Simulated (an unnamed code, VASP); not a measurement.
**TaC (Tantalcarbide) in two plane-wave programs**

One calculation is typed for both programs; each brings its own data sets and cutoff. How far apart do they land? The cell is taken from a series of VASP runs on this material, whose earlier steps may have relaxed, scaled or displaced it; both programs get it as it stands.

Calculated with the unnamed code; plane waves, with VASP 6.6.1 beside it; relaxation of cell and atoms at PBEsol, spin-orbit coupling.

## Step 1: The starting structure

The structure is cubic, space group Fm-3m (No. 225). The conventional cell has a = 4.445 Å, b = 4.445 Å, c = 4.445 Å, α = 90.00°, β = 90.00°, γ = 90.00°. Nearest to Ta lie 6 C at 2.22 Å. Nearest to C lie 6 Ta at 2.22 Å. Farther neighbours are not listed.

## Step 2: VASP: relaxation of cell and atoms, PBEsol, spin-orbit coupling

The relaxed volume is the usual yardstick between codes: its relative difference is about their pressure difference at one cell divided by the bulk modulus.

Lines of VASP's logs that name or quote its potential files are left out.

The input, INCAR:

```
SYSTEM = TaC
PREC = Accurate
ENCUT = 520
EDIFF = 1E-06
NELM = 100
ISMEAR = 1
SIGMA = 0.15
LREAL = .FALSE.
ALGO = Normal
GGA = PS
LNONCOLLINEAR = .TRUE.
MAGMOM = 0 0 0 0 0 0
NBANDS = 26
GGA_COMPAT = .FALSE.
LASPH = .TRUE.
LSORBIT = .TRUE.
LMAXMIX = 4
LORBIT = 11
LWAVE = .FALSE.
LCHARG = .FALSE.
KPAR = 8
IBRION = 2
NSW = 50
ISIF = 3
EDIFFG = -0.006
```

The input, POSCAR:

```
TaC
1.0
    0.0000000000      2.2224931911      2.2224931911
    2.2224931911      0.0000000000      2.2224931911
    2.2224931911      2.2224931911      0.0000000000
Ta C
1 1
Direct
    0.0000000000      0.0000000000      0.0000000000
    0.5000000000      0.5000000000      0.5000000000
```

The input, KPOINTS:

```
Automatic mesh
0
Gamma
14 14 14
0 0 0
```

PAW data sets: Ta_pv and C (PBE family, release 64).

The run is started by

```
$ mpirun -np 8 vasp_ncl
```

Numbers of over 12 decimals in the logs are rounded to 6 here.

What it wrote:

```text
[banner, memory and clock lines left out]
running    8 mpi-ranks, on    1 nodes
 distrk:  each k-point on    1 cores,    8 groups
 distr:  one band on    1 cores,    1 groups

 POSCAR found type information on POSCAR TaC
 POSCAR found :  2 types and       2 ions
|                                                                             |
|           W    W    AA    RRRRR   N    N  II  N    N   GGGG   !!!           |
|           W    W   A  A   R    R  NN   N  II  NN   N  G    G  !!!           |
|           W    W  A    A  R    R  N N  N  II  N N  N  G       !!!           |
|           W WW W  AAAAAA  RRRRR   N  N N  II  N  N N  G  GGG   !            |
|           WW  WW  A    A  R   R   N   NN  II  N   NN  G    G                |
|           W    W  A    A  R    R  N    N  II  N    N   GGGG   !!!           |
|                                                                             |
|     For optimal performance we recommend to set                             |
|       NCORE = 2 up to number-of-cores-per-socket                            |
|     NCORE specifies how many cores store one orbital (NPAR=cpu/NCORE).      |
|     This setting can greatly improve the performance of VASP for DFT.       |
|     The default, NCORE=1 might be grossly inefficient on modern             |
|     multi-core architectures or massively parallel machines. Do your        |
|     Unfortunately you need to use the default for GW and RPA                |
|     calculations (for HF NCORE is supported but not extensively tested      |
|     yet).                                                                   |
|                                                                             |

|                                                                             |
|               ----> ADVICE to this user running VASP <----                  |
|                                                                             |
|     You enforced a specific xc type in the INCAR file but a different       |
|     [... a line on the potential file left out ...]
|     I HOPE YOU KNOW WHAT YOU ARE DOING!                                     |
|                                                                             |

 LDA part: xc-table for (Slater+PW92), standard interpolation
 POSCAR, INCAR and KPOINTS ok, starting setup
 FFT: planning ... GRIDC
 FFT: planning ... GRID_SOFT
 FFT: planning ... GRID
 WAVECAR not read
 entering main loop
       N       E                     dE             d eps       ncg     rms          rms(c)
DAV:   1     0.113945342477E+03    0.11395E+03   -0.78074E+03  5408   0.119E+03
DAV:   2    -0.217059259367E+02   -0.13565E+03   -0.12886E+03  6450   0.357E+02
DAV:   3    -0.273761756989E+02   -0.56702E+01   -0.55766E+01  6626   0.672E+01
DAV:   4    -0.274402309177E+02   -0.64055E-01   -0.63856E-01  6220   0.726E+00
DAV:   5    -0.274407574373E+02   -0.52652E-03   -0.52622E-03  6332   0.647E-01    0.257E+01
DAV:   6    -0.242402947034E+02    0.32005E+01   -0.82567E+00  6030   0.263E+01    0.929E+00
DAV:   7    -0.242097646286E+02    0.30530E-01   -0.49667E-01  5848   0.592E+00    0.629E+00
DAV:   8    -0.241819843777E+02    0.27780E-01   -0.12550E-01  6060   0.264E+00    0.153E+00
DAV:   9    -0.241745894281E+02    0.73949E-02   -0.16255E-02  6034   0.820E-01    0.240E-01
DAV:  10    -0.241746111987E+02   -0.21771E-04   -0.13159E-03  6408   0.295E-01    0.205E-01
DAV:  11    -0.241745265777E+02    0.84621E-04   -0.24996E-04  6128   0.172E-01    0.148E-02
DAV:  12    -0.241745218573E+02    0.47204E-05   -0.18042E-05  6334   0.445E-02    0.880E-03
DAV:  13    -0.241745213926E+02    0.46472E-06   -0.96160E-07  4290   0.102E-02
   1 F= -.24174521E+02 E0= -.24174300E+02  d E =-.241745E+02  mag=    -0.0000     0.0000    -0.0000
 curvature:   0.00 expect dE= 0.000E+00 dE for cont linesearch  0.000E+00
 trial: gam= 0.00000 g(F)=  0.311E-61 g(S)=  0.140E-05 ort = 0.000E+00 (trialstep = 0.100E+01)
 search vector abs. value=  0.140E-05
 reached required accuracy - stopping structural energy minimisation
```

OUTCAR, selected parts (step 2):

```text
ion  position               nearest neighbor table
   1  0.000  0.000  0.000-   2 2.22   2 2.22   2 2.22   2 2.22   2 2.22   2 2.22
   2  0.500  0.500  0.500-   1 2.22   1 2.22   1 2.22   1 2.22   1 2.22   1 2.22

  LATTYP: Found a face centered cubic cell.
 ALAT       =     4.4449863822

 Subroutine GETGRP returns: Found 48 space group operations
 (whereof 48 operations were pure point group operations)

The static configuration has the point symmetry O_h .

 Found    104 irreducible k-points:

   k-points           NKPTS =    104   k-points in BZ     NKDIM =    104   number of bands    NBANDS=     26

   dimension x,y,z NGX =    24 NGY =   24 NGZ =   24
   dimension x,y,z NGXF=    48 NGYF=   48 NGZF=   48

   ENCUT  =  520.0 eV  38.22 Ry    6.18 a.u.   5.84  5.84  5.84*2*pi/ulx,y,z

   NELECT =      15.0000    total number of electrons

 k-points in reciprocal lattice and weights: Automatic mesh
   0.00000000  0.00000000  0.00000000       0.000
   0.07142857  0.00000000  0.00000000       0.003
   0.14285714  0.00000000  0.00000000       0.003
   0.21428571  0.00000000  0.00000000       0.003
   0.28571429  0.00000000  0.00000000       0.003
   0.35714286  0.00000000  0.00000000       0.003
   0.42857143  0.00000000  0.00000000       0.003
   0.50000000  0.00000000  0.00000000       0.001
   0.07142857  0.07142857  0.00000000       0.002
[...]
-0.28571429  0.42857143  0.21428571       0.009
  -0.28571429  0.50000000  0.21428571       0.004

 average (electrostatic) potential at core
       1 -34.9486       2 -46.8826

 E-fermi :   8.3758

 k-point     1 :       0.0000    0.0000    0.0000
  band No.  band energies     occupation
    ...
     16       7.7103      1.00000
     17       7.9350      1.00013
     18       7.9350      1.00013
     19       7.9350      1.00013
     20       7.9350      1.00013
     21       8.9880     -0.00000
     22       8.9880     -0.00000
     23       8.9880     -0.00000
     24       8.9880     -0.00000
     25      14.9909      0.00000
    ...

 k-point     2 :       0.0714    0.0000    0.0000
  band No.  band energies     occupation
    ...
     16       7.3712      1.00000
     17       7.5163      1.00000
     18       7.5163      1.00000
     19       8.3008      0.87018
     20       8.3008      0.87018
     21      10.0099     -0.00000
     22      10.0099     -0.00000
     23      10.0238     -0.00000
     24      10.0238     -0.00000
     25      15.2705      0.00000
    ...

 k-point     3 :       0.1429    0.0000    0.0000
  band No.  band energies     occupation
    ...
     14       5.6185      1.00000
     15       7.6858      1.00000
     16       7.6858      1.00000
     17       7.7445      1.00000
     18       7.7445      1.00000
     19       8.7473     -0.00129
     20       8.7473     -0.00129
     21      11.5990      0.00000
     22      11.5990      0.00000
     23      11.6154      0.00000
    ...

  Total       -0.0043977     -0.0043977     -0.0043977      0.0000000      0.0000000     -0.0000000
  in kB       -0.3209105     -0.3209105     -0.3209105      0.0000000      0.0000000     -0.0000000
  external PRESSURE =      -0.3209105 kB  Pullay stress =       0.0000000 kB

  energy-cutoff  :      520.00
  volume of cell :       21.96
      direct lattice vectors                 reciprocal lattice vectors
     0.000000000  2.222493191  2.222493191    -0.224972568  0.224972568  0.224972568
     2.222493191  0.000000000  2.222493191     0.224972568 -0.224972568  0.224972568
     2.222493191  2.222493191  0.000000000     0.224972568  0.224972568 -0.224972568

 POSITION                                       TOTAL-FORCE (eV/Angst)
 -----------------------------------------------------------------------------------
      0.00000      0.00000      0.00000        -0.000000      0.000000     -0.000000
      2.22249      2.22249      2.22249         0.000000     -0.000000      0.000000
 -----------------------------------------------------------------------------------
    total drift:                                0.000000     -0.000000     -0.000000

  FREE ENERGIE OF THE ION-ELECTRON SYSTEM (eV)
  ---------------------------------------------------
  free  energy   TOTEN  =       -24.1745213926 eV

  energy  without entropy=      -24.1738576063  energy(sigma->0) =      -24.17430013

 reached required accuracy - stopping structural energy minimisation

 Spin-Orbit-Coupling matrix elements
 Ion:    1  E_soc:     -1.2983177
 Ion:    2  E_soc:     -0.0002254

 total charge
# of ion       s       p       d       tot
------------------------------------------
    1        0.303   6.279   2.422   9.004
    2        0.861   1.574   0.000   2.435
--------------------------------------------------
tot          1.164   7.853   2.422  11.439

 magnetization (x)
# of ion       s       p       d       tot
------------------------------------------
    1       -0.000   0.000  -0.000  -0.000
    2        0.000   0.000   0.000   0.000
--------------------------------------------------
tot         -0.000   0.000  -0.000  -0.000

 magnetization (y)
# of ion       s       p       d       tot
------------------------------------------
    1        0.000   0.000   0.000   0.000
    2       -0.000  -0.000   0.000  -0.000
--------------------------------------------------
tot         -0.000  -0.000   0.000  -0.000

 magnetization (z)
# of ion       s       p       d       tot
------------------------------------------
    1        0.000  -0.000   0.000   0.000
    2       -0.000   0.000   0.000   0.000
--------------------------------------------------
tot         -0.000  -0.000   0.000   0.000

[... 3 further parts left out ...]
```

CONTCAR:

```
TaC
   1.00000000000000
     0.0000000000000000    2.2224931910999999    2.2224931910999999
     2.2224931910999999    0.0000000000000000    2.2224931910999999
     2.2224931910999999    2.2224931910999999    0.0000000000000000
  Ta              C
     1     1
Direct
     0.0000000000000000    0.0000000000000000    0.0000000000000000
     0.5000000000000000    0.5000000000000000    0.5000000000000000
```

This run has no spin polarisation. Its electron count is odd, so without a moment it is a metal by construction. The run keeps the 48 symmetry operations of its start, so it cannot find a distortion of lower symmetry.

(Part 1 of 2 ends here.)

[Lines on the potential files, build, host, timing and source positions are cut from VASP's logs without a mark.]

[Logs are printed without paths, hosts, clocks, repeated set-up lines and the standing remarks that a program may print on its own settings, such as how far it seeks lower states.]

[Hosts, paths, dates, database ids (printed as entryN), source tags and the programs' standing remarks are cut or masked in the printed files.]
